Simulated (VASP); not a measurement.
# Settings for Mo: partial densities around the Fermi level

Mo, Im-3m (no. 229), 1 atom in the cell. PBEsol, partial densities in energy windows; PAW potentials Mo_sv (PBE set). VASP 6.6.1.

Wanted: electrons in the windows within 5 %; shares of the elements in the window within 0.02.

POSCAR:
```
Mo
1.0
   -1.5838089719      1.5838089719      1.5838089719
    1.5838089719     -1.5838089719      1.5838089719
    1.5838089719      1.5838089719     -1.5838089719
Mo
1
Direct
    0.0000000000      0.0000000000      0.0000000000
```

The series start from k mesh: 15 × 15 × 15; Cutoff ENCUT (eV): 500; Smearing SIGMA (eV): 0.05. Each series keeps the choices made before it, and each single choice may use up half of a tolerance. Times cover all steps of a run.

## k mesh

| k mesh | Electrons in the windows, largest deviation against the largest value | Shares of the elements in the window, largest deviation | Time (s) |
|---|---|---|---|
| 6 × 6 × 6 | 20 % | 0.000 | 11 |
| 10 × 10 × 10 | 14 % | 0.000 | 13 |
| 15 × 15 × 15 | 7.6 % | 0.000 | 23 |
| 21 × 21 × 21 (reference) | 0 % | 0.000 | 45 |

## Cutoff ENCUT (eV)

| Cutoff ENCUT (eV) | Electrons in the windows, largest deviation against the largest value | Shares of the elements in the window, largest deviation | Time (s) |
|---|---|---|---|
| 300 | 0 % | 0.000 | 20 |
| 400 | 0.00068 % | 0.000 | 38 |
| 500 | 0 % | 0.000 | 45 |
| 700 (reference) | 0 % | 0.000 | 61 |

## Smearing SIGMA (eV)

| Smearing SIGMA (eV) | Electrons in the windows, largest deviation against the largest value | Shares of the elements in the window, largest deviation | Time (s) |
|---|---|---|---|
| 0.2 | 0.71 % | 0.000 | 20 |
| 0.05 | 0 % | 0.000 | 20 |
| 0.02 (reference) | 0 % | 0.000 | 22 |

These runs use the 21 × 21 × 21 mesh.

## Question

The rows run from the loosest to the tightest. For each series: choose the loosest value from which every tighter one stays within half of the tolerance.

## Answer

- k mesh: 21 × 21 × 21, the tightest run, since the next looser one is off by more than half of the tolerance (convergence isn't shown beyond it)
- Cutoff ENCUT (eV): 300
- Smearing SIGMA (eV): 0.2

## All choices together

| Input | Electrons in the windows, largest deviation against the largest value | Shares of the elements in the window, largest deviation | Time (s) |
|---|---|---|---|
| program defaults, k points 0.5 per Å apart (naive) | 20 % | 0.000 | 5.8 |
| chosen settings | 0.71 % | 0.000 | 20 |
| reference settings throughout | 0 % | 0.000 | 59 |

The chosen settings stay within the tolerance of the reference run, but the reference itself isn't shown to be converged in: k mesh.

Values of the reference run: Electrons in the windows: 0.3477, 0.5213, 0.9658, 1.464 electrons a cell; Shares of the elements in the window: 1, 1, 1, 1.

## The input

INCAR.step1:
```
SYSTEM = Mo
ALGO = Normal
EDIFF = 1E-6
ENCUT = 300
GGA = PS
ISMEAR = 0
KPAR = 2
LASPH = .TRUE.
LCHARG = .FALSE.
LMAXMIX = 4
LREAL = .FALSE.
LWAVE = .TRUE.
NBANDS = 17
NELM = 120
PREC = Accurate
SIGMA = 0.2
```

INCAR.step2, as INCAR.step1 but for:
```
- KPAR = 2
- LWAVE = .TRUE.
+ EINT = -0.25 0.25
+ ISTART = 1
+ LPARD = .TRUE.
+ LWAVE = .FALSE.
+ NBMOD = -3
```

INCAR.step3, as INCAR.step2 but for:
```
- EINT = -0.25 0.25
+ EINT = -1 0
```

INCAR.step4 to INCAR.step5 change the same tag again: EINT = 0 1, 1 2.

KPOINTS:
```
Automatic mesh
0
Gamma
  21 21 21
  0 0 0
```

Commands (each step's output is kept before the next begins):
```
cat potpaw_PBE.64/Mo_sv/POTCAR > POTCAR
cp INCAR.step1 INCAR
mpirun -np 2 vasp_std > vasp.out
cp INCAR.step2 INCAR
mpirun -np 1 vasp_std > vasp.out
cp INCAR.step3 INCAR
mpirun -np 1 vasp_std > vasp.out
cp INCAR.step4 INCAR
mpirun -np 1 vasp_std > vasp.out
cp INCAR.step5 INCAR
mpirun -np 1 vasp_std > vasp.out
```

The chosen input took VASP 6.6.1 20 s on 2 cores (Intel Xeon Platinum 8375C @ 2.90GHz (Ice Lake)), a shared host.

## An input that fails: window meant from the Fermi level but read as absolute energies

It runs to its end, but against the unchanged starting input it is off by 100 % in the electrons in the windows, 1.000 in the shares of the elements in the window.

Changes against the starting input:
```
(steps 2 and 3 and 4 and 5)
- NBMOD = -3
+ NBMOD = -2
```
